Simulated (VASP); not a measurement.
# BaMn2As2: magnetic orders, part 2 of 3

Wanted: the lowest of several collinear orders of BaMn2As2. The start is a computed cell from the Materials Project.

VASP 6.6.1, plane waves and PAW; the level of theory is named at each step.

Still holding for the runs below: The magnetic state follows from one typed start and may not be the lowest.

So far, largest spin moment in the PAW sphere (μB): step 2 (magnetic order, 5 atoms, start order ferro) 3.66.

## (3) Magnetic order, 5 atoms, start order antiferro

This step: PBE, spin-polarised, from moments of both signs; plane waves and PAW (Ba_sv, Mn_pv, As) (VASP 6.6.1).

Contents of INCAR:

```
SYSTEM = BaMn2As2
PREC = Accurate
ENCUT = 350
EDIFF = 1E-06
NELM = 150
ISMEAR = -1
SIGMA = 0.05
LREAL = .FALSE.
ALGO = Normal
GGA = PE
NBANDS = 32
ISPIN = 2
MAGMOM = 0 3.5 -3.5 0 0
LASPH = .TRUE.
LMAXMIX = 4
LORBIT = 11
LWAVE = .FALSE.
LCHARG = .TRUE.
KPAR = 4
AMIX = 0.2
BMIX = 1E-04
AMIX_MAG = 0.8
BMIX_MAG = 1E-04
```

Contents of POSCAR:

```
BaMn2As2
1.0
   -2.1318397545      2.1318397545      6.6904855244
    2.1318397545     -2.1318397545      6.6904855244
    2.1318397545      2.1318397545     -6.6904855244
Ba Mn As
1 2 2
Direct
    0.0000000000      0.0000000000      0.0000000000
    0.7500000000      0.2500000000      0.5000000000
    0.2500000000      0.7500000000      0.5000000000
    0.6380767200      0.6380767200      0.0000000000
    0.3619232800      0.3619232800      0.0000000000
```

Contents of KPOINTS:

```
Automatic mesh
0
Gamma
12 12 12
0 0 0
```

The projector-augmented-wave data sets are Ba_sv, Mn_pv and As (PBE family, release 64).

Command:

```bash
$ mpirun -np 4 vasp_std
```

Output:

```text
[... set-up lines as in an earlier step ...]
 entering main loop
       N       E                     dE             d eps       ncg     rms          rms(c)
DAV:   1     0.344677969679E+03    0.34468E+03   -0.19675E+04 23784   0.107E+03
DAV:   2    -0.111843438785E+02   -0.35586E+03   -0.33891E+03 23264   0.321E+02
DAV:   3    -0.351112186708E+02   -0.23927E+02   -0.23176E+02 27376   0.885E+01
DAV:   4    -0.357729830408E+02   -0.66176E+00   -0.65791E+00 27472   0.129E+01
DAV:   5    -0.357922738903E+02   -0.19291E-01   -0.19280E-01 28352   0.201E+00    0.171E+01
DAV:   6    -0.338794629753E+02    0.19128E+01   -0.38209E+01 27064   0.403E+01    0.143E+01
DAV:   7    -0.323533375404E+02    0.15261E+01   -0.53862E+00 26336   0.220E+01    0.750E+00
DAV:   8    -0.324312203410E+02   -0.77883E-01   -0.57535E-01 26624   0.369E+00    0.600E+00
DAV:   9    -0.324073413082E+02    0.23879E-01   -0.10384E+00 27976   0.848E+00    0.388E+00
DAV:  10    -0.324070535292E+02    0.28778E-03   -0.18783E-01 23104   0.382E+00    0.212E+00
DAV:  11    -0.324075447003E+02   -0.49117E-03   -0.10332E-01 26600   0.269E+00    0.770E-01
DAV:  12    -0.324063255835E+02    0.12191E-02   -0.20333E-02 24576   0.138E+00    0.272E-01
DAV:  13    -0.324068572231E+02   -0.53164E-03   -0.10914E-03 29808   0.230E-01    0.103E-01
DAV:  14    -0.324068649791E+02   -0.77559E-05   -0.45906E-04 30912   0.135E-01    0.721E-02
DAV:  15    -0.324069208336E+02   -0.55855E-04   -0.11527E-04 25200   0.877E-02    0.270E-02
DAV:  16    -0.324069223918E+02   -0.15582E-05   -0.16965E-05 26376   0.190E-02    0.118E-02
DAV:  17    -0.324069208055E+02    0.15863E-05   -0.44040E-06 22528   0.139E-02    0.647E-03
DAV:  18    -0.324069201611E+02    0.64442E-06   -0.23356E-06 21200   0.696E-03
   1 F= -.32406920E+02 E0= -.32406510E+02  d E =-.820247E-03  mag=    -0.0000
```

It took 5.1 min on 4 MPI ranks of Intel Xeon Platinum 8488C (Sapphire Rapids), shared host; peak memory 3.2 GiB; 20 min of CPU time.

OUTCAR, selected parts (step 3):

```text
The static configuration has the point symmetry D_4h.

 Found    163 irreducible k-points:

   NELECT =      46.0000    total number of electrons

 E-fermi :   4.5958

 spin component 1
 k-point     1 :       0.0000    0.0000    0.0000
  band No.  band energies     occupation
    ...
     19       2.3958      1.00000
     20       2.3958      1.00000
     21       4.2134      0.99952
     22       4.2134      0.99952
     23       4.4610      0.93673
     24       5.0402      0.00014
     25       5.1329      0.00002
     26       5.8211      0.00000
     27       6.0542      0.00000
     28       6.6474      0.00000
    ...

 k-point     2 :       0.0833   -0.0000    0.0000
  band No.  band energies     occupation
    ...
     19       2.3229      1.00000
     20       2.4530      1.00000
     21       3.9339      1.00000
     22       4.1796      0.99976
     23       4.4384      0.95882
     24       5.0848      0.00006
     25       5.2433      0.00000
     26       5.8204      0.00000
     27       6.1587      0.00000
     28       6.6604      0.00000
    ...

 k-point     3 :       0.1667   -0.0000    0.0000
  band No.  band energies     occupation
    ...
     19       2.2598      1.00000
     20       2.5947      1.00000
     21       3.4794      1.00000
     22       4.0849      0.99996
     23       4.3218      0.99585
     24       5.2014      0.00001
     25       5.3834      0.00000
     26       5.8295      0.00000
     27       6.2576      0.00000
     28       6.5425      0.00000
    ...

 k-point     4 :       0.2500    0.0000    0.0000
  band No.  band energies     occupation
    ...
     19       2.2325      1.00000
     20       2.7733      1.00000
     21       3.1279      1.00000
     22       3.9512      1.00000
     23       4.1467      0.99987
     24       5.2969      0.00000
     25       5.4167      0.00000
     26       5.8572      0.00000
     27       6.3435      0.00000
     28       6.4060      0.00000
    ...

  Total       -3.4105322     -3.4105322     -2.2724403      0.0000000     -0.0000000      0.0000000
  in kB      -44.9268524    -44.9268524    -29.9347982      0.0000000     -0.0000000      0.0000000
  external PRESSURE =     -39.9295010 kB  Pullay stress =       0.0000000 kB

 POSITION                                       TOTAL-FORCE (eV/Angst)
 -----------------------------------------------------------------------------------
      0.00000      0.00000      0.00000        -0.000000     -0.000000      0.000000
     -0.00000      2.13184      3.34524        -0.000000     -0.000000     -0.000000
      2.13184     -0.00000      3.34524        -0.000000     -0.000000     -0.000000
      0.00000      0.00000      8.53809        -0.000000     -0.000000      0.636638
      0.00000      0.00000      4.84288         0.000000      0.000000     -0.636638
 -----------------------------------------------------------------------------------
    total drift:                                0.000000     -0.000000      0.000000

  FREE ENERGIE OF THE ION-ELECTRON SYSTEM (eV)
  ---------------------------------------------------
  free  energy   TOTEN  =       -32.4069201611 eV

  energy  without entropy=      -32.4060999145  energy(sigma->0) =      -32.40651004

 total charge
# of ion       s       p       d       tot
------------------------------------------
    1        2.006   5.597   0.274   7.877
    2        0.267   6.211   4.960  11.438
    3        0.267   6.211   4.960  11.438
    4        1.211   1.557   0.026   2.794
    5        1.211   1.557   0.026   2.794
--------------------------------------------------
tot          4.961  21.134  10.246  36.341

 magnetization (x)
# of ion       s       p       d       tot
------------------------------------------
    1        0.000   0.000   0.000   0.000
    2        0.045   0.051   3.650   3.746
    3       -0.045  -0.051  -3.650  -3.746
    4        0.000   0.000   0.000   0.000
    5        0.000   0.000   0.000   0.000
--------------------------------------------------
tot          0.000   0.000  -0.000  -0.000

[... 8 parts as in an earlier step ...]

[... 4 further parts left out ...]
```

The gap is read on the k-mesh alone, so it is an upper bound where the band edges lie off the mesh.

Numbers from this step:

| Property | Result |
| --- | --- |
| electronic cycles | 18 |
| free energy (TOTEN) | -32.41 eV |
| energy at zero smearing | -32.41 eV |
| Fermi energy | 4.596 eV |
| metallic | no |
| gap on the k-mesh | 0.2297 eV |
| least direct gap on the k-mesh | 0.4540 eV |

Spin moment in the PAW sphere by atom:

```csv
atom,spin moment in the PAW sphere (μB)
Ba1,0.00
Mn2,3.75
Mn3,-3.75
As4,0.00
As5,0.00
```

Force by atom:

```csv
atom,x (eV/Å),y (eV/Å),z (eV/Å),size
Ba1,0.000,0.000,0.000,0.000
Mn2,0.000,0.000,0.000,0.000
Mn3,0.000,0.000,0.000,0.000
As4,0.000,0.000,0.637,0.637
As5,0.000,0.000,-0.637,0.637
```

Spin density in the ac plane of the conventional cell at fractional y = 0.000, with atoms of Ba and Mn and As within 0.2 Å of it.

Ten even steps from '0' (-4.6 e/Å³) to '9' (4.5 e/Å³), each cell a mean:
```
55555544555555
55555444445555
55555555555555
55555555555555
55555555555555
55555689755555
55555678655555
54445555555444
54444555554444
54444445444444
54444444444445
55555555555555
55555555555555
55555555555555
55555555555555
55555444445555
55544444444555
54444300244445
54444321344444
54444444444445
55444444444445
55555555555555
55555555555555
55555555555555
```
Columns run along a (4.3 Å), rows up along c (13.4 Å), edges of the conventional cell, whose origin can differ from the input's. Atoms in or near the plane, at fractional coordinates: Ba at (0.00, 0.00), Mn at (0.50, 0.75), Mn at (0.50, 0.25), As at (0.00, 0.64), As at (0.00, 0.36).

Valence density in the ac plane of the conventional cell at fractional y = 0.000, with atoms of Ba and Mn and As within 0.2 Å of it. It is the smooth field of the valence electrons, not physical close to the nuclei.

Ten steps, logarithmic in the rise over the least value, from '_' (0 e/Å³) to '@' (13 e/Å³), each cell a mean:
```
==++++==::::......::--==++++
====--::::::....::::::--====
::::::::::::::::::::::::::::
....::::::::::::::::::::....
::::::::::==++**++--::::::::
::::::::==##@@@@%%**--::::::
--------==**%%@@%%++--------
------------====------------
__--------::::::::::------..
--------::::::::::::::------
----::::::::....::::::::----
::::::::::..........::::::::
::::::::::..........::::::::
------::::::::..::::::::----
::------::::::::::::--------
..--==----::::::::::------::
----------==++**++----------
::::::--==##@@@@%%**--::::::
::::::::--**%%@@%%++--::::::
::::::::::--====--::::::::::
....::::::::::::::::::::....
--::::::::::::::::::::::::--
++====--::::......::::--==++
==++++==--::......::--==++==
```
Columns run along a (4.3 Å), rows up along c (13.4 Å), edges of the conventional cell, whose origin can differ from the input's. Atoms in or near the plane, at fractional coordinates: Ba at (0.00, 0.00), Mn at (0.50, 0.75), Mn at (0.50, 0.25), As at (0.00, 0.64), As at (0.00, 0.36).

The largest moment at the end is 3.75 μB, and the moments of the cell sum to 0.00 μB.

## (4) Magnetic order, 10 atoms, start order antiferro q=(0,1/2,0)

System of this step: BaMn2As2. The structure is tetragonal, space group I4/mmm (No. 139). Conventional cell: a = 4.264 Å, b = 4.264 Å, c = 13.381 Å, α = 90.00°, β = 90.00°, γ = 90.00°. Ba has 8 As at 3.54 Å nearest. Mn has 4 As at 2.61 Å nearest. Nearest to As lie 4 Mn at 2.61 Å and 4 Ba at 3.54 Å. Farther neighbours are not listed.

Edit INCAR of step 3 so:

```diff
@@ -10,5 +10,5 @@
 GGA = PE
-NBANDS = 32
+NBANDS = 61
 ISPIN = 2
-MAGMOM = 0 3.5 -3.5 0 0
+MAGMOM = 0 0 3.5 -3.5 3.5 -3.5 0 0 0 0
 LASPH = .TRUE.
@@ -17,3 +17,3 @@
 LWAVE = .FALSE.
-LCHARG = .TRUE.
+LCHARG = .FALSE.
 KPAR = 4
```

Contents of POSCAR:

```
BaMn2As2
1.0
   -2.1318397545      2.1318397545      6.6904855244
    4.2636795090     -4.2636795090     13.3809710488
    2.1318397545      2.1318397545     -6.6904855244
Ba Mn As
2 4 4
Direct
    0.0000000000      0.0000000000      0.0000000000
    0.0000000000      0.5000000000      0.0000000000
    0.7500000000      0.1250000000      0.5000000000
    0.7500000000      0.6250000000      0.5000000000
    0.2500000000      0.3750000000      0.5000000000
    0.2500000000      0.8750000000      0.5000000000
    0.6380767200      0.3190383600      0.0000000000
    0.6380767200      0.8190383600      0.0000000000
    0.3619232800      0.1809616400      0.0000000000
    0.3619232800      0.6809616400      0.0000000000
```

Contents of KPOINTS:

```
Automatic mesh
0
Gamma
12 6 12
0 0 0
```

Command:

```bash
$ mpirun -np 4 vasp_std
```

Output:

```text
[banner, memory and clock lines left out]
running    4 mpi-ranks, on    1 nodes
[...]
LDA part: xc-table for (Slater+PW92), standard interpolation
|                                                                             |
|           W    W    AA    RRRRR   N    N  II  N    N   GGGG   !!!           |
|           W    W   A  A   R    R  NN   N  II  NN   N  G    G  !!!           |
|           W    W  A    A  R    R  N N  N  II  N N  N  G       !!!           |
|           W WW W  AAAAAA  RRRRR   N  N N  II  N  N N  G  GGG   !            |
|           WW  WW  A    A  R   R   N   NN  II  N   NN  G    G                |
|           W    W  A    A  R    R  N    N  II  N    N   GGGG   !!!           |
|                                                                             |
|     Your reciprocal lattice and k-lattice belong to different lattice       |
|     classes:                                                                |
|                                                                             |
|        The reciprocal lattice is base-centered monoclinic,                  |
|        whereas your k-lattice is body-centered tetragonal.                  |
|                                                                             |
|     Results are often still useful ...                                      |
|                                                                             |

 POSCAR, INCAR and KPOINTS ok, starting setup
[...]
entering main loop
       N       E                     dE             d eps       ncg     rms          rms(c)
DAV:   1     0.775639336590E+03    0.77564E+03   -0.38587E+04 67296   0.112E+03
DAV:   2     0.842549578247E+01   -0.76721E+03   -0.73527E+03 65859   0.345E+02
DAV:   3    -0.674054123535E+02   -0.75831E+02   -0.73395E+02 81395   0.109E+02
DAV:   4    -0.707812419145E+02   -0.33758E+01   -0.33375E+01 78067   0.192E+01
[...]
DAV:  14    -0.640967797778E+02   -0.18617E-03   -0.13576E-03 79043   0.179E-01    0.112E-01
DAV:  15    -0.640968228158E+02   -0.43038E-04   -0.32485E-04 71132   0.115E-01    0.643E-02
DAV:  16    -0.640968645161E+02   -0.41700E-04   -0.89099E-05 73104   0.366E-02    0.158E-02
 hard stop encountered!  aborting job ...
|                                                                             |
|           W    W    AA    RRRRR   N    N  II  N    N   GGGG   !!!           |
|           W    W   A  A   R    R  NN   N  II  NN   N  G    G  !!!           |
|           W    W  A    A  R    R  N N  N  II  N N  N  G       !!!           |
|           W WW W  AAAAAA  RRRRR   N  N N  II  N  N N  G  GGG   !            |
|           WW  WW  A    A  R   R   N   NN  II  N   NN  G    G                |
|           W    W  A    A  R    R  N    N  II  N    N   GGGG   !!!           |
|                                                                             |
|     The electronic self-consistency was not achieved in the given           |
|     number of steps (NELM). The forces and other quantities evaluated       |
|     might not be reliable so examine the results carefully. If you find     |
|     spurious results, we suggest increasing NELM, if you were close to      |
|     convergence or switching to a different ALGO or adjusting the           |
|     density mixing parameters otherwise.                                    |
|                                                                             |

 soft stop encountered!  aborting job ...
```

Run time: 26 min. Hardware: 4 MPI ranks.

The run was stopped at its time limit, and its numbers are not used.

## (5) Magnetic order, 10 atoms, start order antiferro q=(0,0,1/2)

INCAR is that of step 4.

Contents of POSCAR:

```
BaMn2As2
1.0
   -2.1318397545      2.1318397545      6.6904855244
    2.1318397545     -2.1318397545      6.6904855244
    4.2636795090      4.2636795090    -13.3809710488
Ba Mn As
2 4 4
Direct
    0.0000000000      0.0000000000      0.0000000000
    0.0000000000      0.0000000000      0.5000000000
    0.7500000000      0.2500000000      0.2500000000
    0.7500000000      0.2500000000      0.7500000000
    0.2500000000      0.7500000000      0.2500000000
    0.2500000000      0.7500000000      0.7500000000
    0.6380767200      0.6380767200      0.0000000000
    0.6380767200      0.6380767200      0.5000000000
    0.3619232800      0.3619232800      0.0000000000
    0.3619232800      0.3619232800      0.5000000000
```

Contents of KPOINTS:

```
Automatic mesh
0
Gamma
12 12 6
0 0 0
```

Command:

```bash
$ mpirun -np 4 vasp_std
```

Output:

```text
[banner, memory and clock lines left out]
running    4 mpi-ranks, on    1 nodes
[...]
LDA part: xc-table for (Slater+PW92), standard interpolation
 POSCAR, INCAR and KPOINTS ok, starting setup
[...]
entering main loop
       N       E                     dE             d eps       ncg     rms          rms(c)
DAV:   1     0.778496114309E+03    0.77850E+03   -0.38597E+04 42752   0.112E+03
DAV:   2     0.941563379393E+01   -0.76908E+03   -0.73728E+03 41893   0.345E+02
DAV:   3    -0.672633630946E+02   -0.76679E+02   -0.74102E+02 52112   0.109E+02
DAV:   4    -0.707393955234E+02   -0.34760E+01   -0.34385E+01 49688   0.193E+01
[...]
DAV:  15    -0.643056909423E+02   -0.47118E-04   -0.36379E-04 43125   0.102E-01    0.549E-02
DAV:  16    -0.643057175968E+02   -0.26654E-04   -0.63259E-05 48511   0.337E-02    0.854E-03
DAV:  17    -0.643057174814E+02    0.11537E-06   -0.46337E-06 39285   0.754E-03
   1 F= -.64305717E+02 E0= -.64298581E+02  d E =-.142737E-01  mag=    -0.0000
```

Run time: 19 min. Hardware: 4 MPI ranks; peak memory 7.7 GiB; 78 min of CPU time.

(Continued in part 3 of 3.)

[Lines on the potential files, build, host, timing and source positions are cut from VASP's logs without a mark.]

[Logs are printed without paths, hosts, clocks, repeated set-up lines and the standing remarks that a program may print on its own settings, such as how far it seeks lower states.]

[Hosts, paths, dates, database ids (printed as entryN), source tags and the programs' standing remarks are cut or masked in the printed files.]

[Runs that stopped without an error message from VASP are left out.]

[In band tables of VASP the shares of atoms and orbitals are scaled to a sum of 1 inside the atoms' spheres.]
